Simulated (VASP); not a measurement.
# CaC2 (I4/mmm) in VASP: notebook, part 2 of 2

VASP 6.6.1. Earlier steps stand in the parts before.

## 4. Relaxation of cell and atoms, PBEsol

This run uses another cell than the first one, of 15.97 Å³/atom.

Input file INCAR:

```
PREC = Accurate
ENCUT = 600
EDIFF = 1E-6
ISMEAR = 0
SIGMA = 0.02
LREAL = False
LASPH = True
NELM = 100
ALGO = Normal
ISIF = 3
LWAVE = False
LCHARG = False
GGA = PS
IBRION = 2
NSW = 100
EDIFFG = -0.005
```

Input file KPOINTS:

```
regular mesh
0
Gamma
  10 10 10
```

Input file POSCAR:

```
CaC2
1.0
   -1.9342985994      1.9342985994      3.2021112425
    1.9342985994     -1.9342985994      3.2021112425
    1.9342985994      1.9342985994     -3.2021112425
Ca C
1 2
Direct
    0.0000000000      0.0000000000      0.0000000000
    0.5978927200      0.5978927200      0.0000000000
    0.4021072800      0.4021072800      0.0000000000
```

Started as:

```console
> cat potpaw_PBE.64/Ca_sv/POTCAR potpaw_PBE.64/C/POTCAR > POTCAR
> mpirun -np 1 vasp_std > vasp.out
```

It took 12 min on 1 thread of AMD EPYC 7R13 (Zen 3), shared host; peak memory 0.24 GiB.

Results (log left out):

```
Free energy                           : -21.1871 eV
Relaxed volume                        : 15.46 Å³/atom
Relaxed cell                          : a = 4.168 Å, b = 4.168 Å, c = 4.168 Å, α = 125.39°, β = 125.39°, γ = 80.90°
Space group after relaxing (to 0.1 Å) : I4/mmm (No. 139)
Energy gained by relaxing             : 4.3 meV/atom
Ionic steps                           : 20
Pressure after relaxing               : 0.0 GPa
Band gap on the k mesh                : 1.05 eV (least direct gap 2.17 eV)
```

Step by step:
```tsv
step	energy change (eV)	largest force (eV/Å)	pressure (GPa)	volume (Å³)
1	0.0000	0.7191	-1.06	47.92
2	0.1186	3.8746	-6.25	47.19
3	-0.0043	0.1008	-1.97	47.81
4	-0.0126	0.0396	-0.11	46.49
5	-0.0126	0.0400	-0.09	46.48
6	-0.0127	0.1217	0.11	46.43
7	-0.0127	0.0826	0.06	46.44
8	-0.0128	0.0615	0.03	46.43
9	-0.0129	0.0062	-0.07	46.41
10	-0.0129	0.0088	-0.06	46.41
11	-0.0129	0.0081	-0.07	46.41
12	-0.0129	0.0013	-0.07	46.41
13	-0.0129	0.0038	-0.05	46.41
14	-0.0129	0.0075	-0.08	46.41
15	-0.0129	0.0123	-0.03	46.40
16	-0.0129	0.0151	-0.01	46.39
17	-0.0129	0.0097	-0.05	46.39
18	-0.0129	0.0137	-0.04	46.38
19	-0.0129	0.0085	-0.01	46.38
20	-0.0129	0.0010	0.00	46.38
```

Final structure:
```
CELL_PARAMETERS angstrom
-1.91205 1.91205 3.17175
1.91205 -1.91205 3.17175
1.91205 1.91205 -3.17175
ATOMIC_POSITIONS crystal
Ca 0.00000 0.00000 0.00000
C 0.59943 0.59943 0.00000
C 0.40057 0.40057 0.00000
```

Levels at points of the mesh, in eV from the valence-band top:
```tsv
k point	band 6	band 7	band 8	band 9	band 10	band 11	band 12	band 13
(0.00, 0.00, 0.00)	-2.80	-2.22	-0.95	-0.95	3.08	3.08	4.33	5.27
(0.50, 0.00, 0.00)	-4.41	-2.41	-1.87	-0.86	4.79	5.83	6.20	6.44
(0.50, 0.50, 0.00)	-3.08	-2.79	-1.58	-1.11	1.05	5.80	6.64	7.42
(0.50, 0.50, 0.50)	-4.63	-1.62	-1.62	-0.01	3.15	6.04	6.43	6.77
```

Caveat: the PAW data sets were made with another functional, which shifts forces and pressure a little. A k mesh can miss the band edges.

## 5. Relaxation of shape and atoms at fixed volume, PBEsol (16.34 Å³/atom)

This run uses another cell than the first one, of 16.34 Å³/atom.

Input file INCAR:

```
ALGO = Normal
EDIFF = 1E-6
EDIFFG = -0.01
ENCUT = 600
GGA = PS
IBRION = 2
ISIF = 4
ISMEAR = 0
LASPH = True
LCHARG = False
LREAL = False
LWAVE = False
NELM = 60
NSW = 50
PREC = Accurate
SIGMA = 0.02
```

Input file KPOINTS:

```
k-points
0
Gamma
  10 10 10
```

Input file POSCAR:

```
CaC2
1.0
   -1.9518217927      1.9518217927      3.2168958868
    1.9518217927     -1.9518217927      3.2168958868
    1.9518217927      1.9518217927     -3.2168958868
Ca C
1 2
Direct
    0.0000000000      0.0000000000      0.0000000000
    0.5989250161      0.5989250161      0.0000000000
    0.4010749839      0.4010749839      0.0000000000
```

Started as:

```console
> cat potpaw_PBE.64/Ca_sv/POTCAR potpaw_PBE.64/C/POTCAR > POTCAR
> mpirun -np 1 vasp_std > vasp.out
```

Wall time 5.2 min (1 thread of AMD EPYC 7R13 (Zen 3), shared host); peak memory 0.23 GiB.

Results (log left out):

```
Free energy                  : -21.1628 eV
Energy gained by relaxing    : 1.2 meV/atom
Ionic steps                  : 7
Pressure after relaxing      : -2.9 GPa
Largest force after relaxing : 0.008 eV/Å
Band gap on the k mesh       : 1.28 eV (least direct gap 2.32 eV)
```

Forces in eV/Å, atoms in the order of the input:
```
Ca   0.000  0.000  0.000
C    0.000  0.000  0.008
C    0.000  0.000 -0.008
```

The path:
```
step  energy change (eV)  largest force (eV/Å)  pressure (GPa)  volume (Å³)
   1              0.0000                0.6545           -3.85        49.02
   2              0.1953                6.2764            4.65        49.02
   3             -0.0033                0.0029           -3.01        49.02
   4             -0.0033                0.0251           -2.97        49.02
   5             -0.0033                0.0413           -2.95        49.02
   6             -0.0036                0.0239           -2.93        49.02
   7             -0.0037                0.0084           -2.89        49.02
```

Final structure:
```yaml
crystal:
  lattice:
    - [-1.95645, 1.95645, 3.20170]
    - [1.95645, -1.95645, 3.20170]
    - [1.95645, 1.95645, -3.20170]
  atoms:
    - { symbol: Ca, position: [0.00000, 0.00000, 0.00000] }
    - { symbol: C, position: [0.59866, 0.59866, 0.00000] }
    - { symbol: C, position: [0.40134, 0.40134, 0.00000] }
```

Levels at points of the mesh, in eV from the valence-band top:
| k point | band 7 | band 8 | band 9 | band 10 | band 11 | band 12 |
| --- | --- | --- | --- | --- | --- | --- |
| (0.00, 0.00, 0.00) | -2.22 | -0.90 | -0.90 | 3.18 | 3.18 | 4.39 |
| (0.50, 0.00, 0.00) | -2.26 | -1.72 | -0.78 | 4.82 | 5.85 | 6.05 |
| (0.50, 0.50, 0.00) | -2.65 | -1.49 | -1.04 | 1.28 | 5.88 | 6.41 |
| (0.50, 0.50, 0.50) | -1.54 | -1.54 | -0.01 | 3.23 | 5.73 | 6.28 |

Caveat: the PAW data sets were made with another functional, which shifts forces and pressure a little. A k mesh can miss the band edges.

## 6. Relaxation of shape and atoms at fixed volume, PBEsol (16.96 Å³/atom)

This run uses another cell than the first one, of 16.96 Å³/atom.

Input file INCAR:

```
SYSTEM = CaC2
PREC = Accurate
ENCUT = 600
EDIFF = 1E-6
ISMEAR = 0
SIGMA = 0.02
LREAL = .False.
LASPH = .True.
NELM = 60
ALGO = Normal
ISIF = 4
LWAVE = .False.
LCHARG = .False.
GGA = PS
IBRION = 2
NSW = 50
EDIFFG = -0.01
```

Input file KPOINTS:

```
regular mesh
0
Gamma
  10 10 10
  0 0 0
```

Input file POSCAR:

```
CaC2
1.0
   -1.9809755976      1.9809755976      3.2407527574
    1.9809755976     -1.9809755976      3.2407527574
    1.9809755976      1.9809755976     -3.2407527574
Ca C
1 2
Direct
    0.0000000000      0.0000000000      0.0000000000
    0.5985427283      0.5985427283      0.0000000000
    0.4014572717      0.4014572717      0.0000000000
```

Potentials or basis: VASP PAW PBE potentials, release 64 (Ca_sv, C).

Started as:

```console
> cat potpaw_PBE.64/Ca_sv/POTCAR potpaw_PBE.64/C/POTCAR > POTCAR
> mpirun -np 1 vasp_std > vasp.out
```

It took 6.6 min on 1 thread of AMD EPYC 7R13 (Zen 3), shared host; peak memory 0.23 GiB.

The run converged. Its results:

- Free energy: -21.1216 eV
- Energy gained by relaxing: 2.2 meV/atom
- Ionic steps: 7
- Pressure after relaxing: -4.4 GPa
- Band gap on the k mesh: 1.43 eV (least direct gap 2.42 eV)

Forces on the atoms (eV/Å):
```
Ca   0.000  0.000  0.000
C    0.000  0.000  0.002
C    0.000  0.000 -0.002
```

The path:
```tsv
step	energy change (eV)	largest force (eV/Å)	pressure (GPa)	volume (Å³)
1	0.0000	0.8636	-5.68	50.87
2	0.3501	8.7600	5.61	50.87
3	-0.0059	0.0037	-4.61	50.87
4	-0.0059	0.0338	-4.56	50.87
5	-0.0059	0.0534	-4.53	50.87
6	-0.0065	0.0282	-4.47	50.87
7	-0.0066	0.0025	-4.41	50.87
```

Final structure:
```cif
data_structure
_symmetry_space_group_name_H-M 'P 1'
_symmetry_Int_Tables_number 1
_cell_length_a 4.2736
_cell_length_b 4.2736
_cell_length_c 4.2736
_cell_angle_alpha 124.565
_cell_angle_beta 124.565
_cell_angle_gamma 82.259
_cell_volume 50.87
loop_
_atom_site_label
_atom_site_type_symbol
_atom_site_fract_x
_atom_site_fract_y
_atom_site_fract_z
_atom_site_occupancy
Ca1 Ca 0.00000 0.00000 0.00000 1
C1 C 0.59823 0.59823 0.00000 1
C2 C 0.40177 0.40177 0.00000 1
```

Levels at points of the mesh, in eV from the valence-band top:
```
           k point  band 6  band 7  band 8  band 9  band 10  band 11  band 12  band 13
(0.00, 0.00, 0.00)   -2.51   -2.21   -0.86   -0.86     3.24     3.24     4.42     4.92
(0.50, 0.00, 0.00)   -4.08   -2.16   -1.62   -0.72     4.83     5.86     5.95     6.15
(0.50, 0.50, 0.00)   -2.97   -2.55   -1.42   -0.99     1.43     5.94     6.27     7.00
(0.50, 0.50, 0.50)   -4.32   -1.48   -1.48   -0.01     3.28     5.54     6.19     6.70
```

Caveat: the PAW data sets were made with another functional, which shifts forces and pressure a little. A k mesh can miss the band edges.

## 7. Summary

| task | cell | gap on the mesh (eV) | pressure (GPa) | largest force (eV/Å) |
| --- | --- | --- | --- | --- |
| relaxation of shape and atoms at fixed volume | relaxed from a = 4.122 Å, angles 125.4, 125.4, 80.9°, 3 atoms, atomic positions A | 0.90 | 2.1 | - |
| relaxation of shape and atoms at fixed volume | relaxed from a = 4.205 Å, angles 125.4, 125.4, 80.9°, 3 atoms, atomic positions A | 1.17 | -1.5 | 0.01 |
| relaxation of cell and atoms | relaxed from a = 4.211 Å, angles 125.3, 125.3, 81.0°, 3 atoms, atomic positions B | 1.05 | 0.0 | - |
| relaxation of shape and atoms at fixed volume | relaxed from a = 4.239 Å, angles 125.2, 125.2, 81.3°, 3 atoms, atomic positions C | 1.28 | -2.9 | 0.01 |
| relaxation of shape and atoms at fixed volume | relaxed from a = 4.284 Å, angles 124.9, 124.9, 81.7°, 3 atoms, atomic positions D | 1.43 | -4.4 | - |

Alike in all rows: level PBEsol; potentials or basis VASP PAW PBE potentials, release 64 (Ca_sv, C); no spin polarisation; k mesh 10 × 10 × 10; cutoff (eV) 600; smearing gaussian 0.02 eV.

Caveats: the PAW data sets were made with another functional, which shifts forces and pressure a little.

Absolute energies hang on the potentials; compare differences alone.
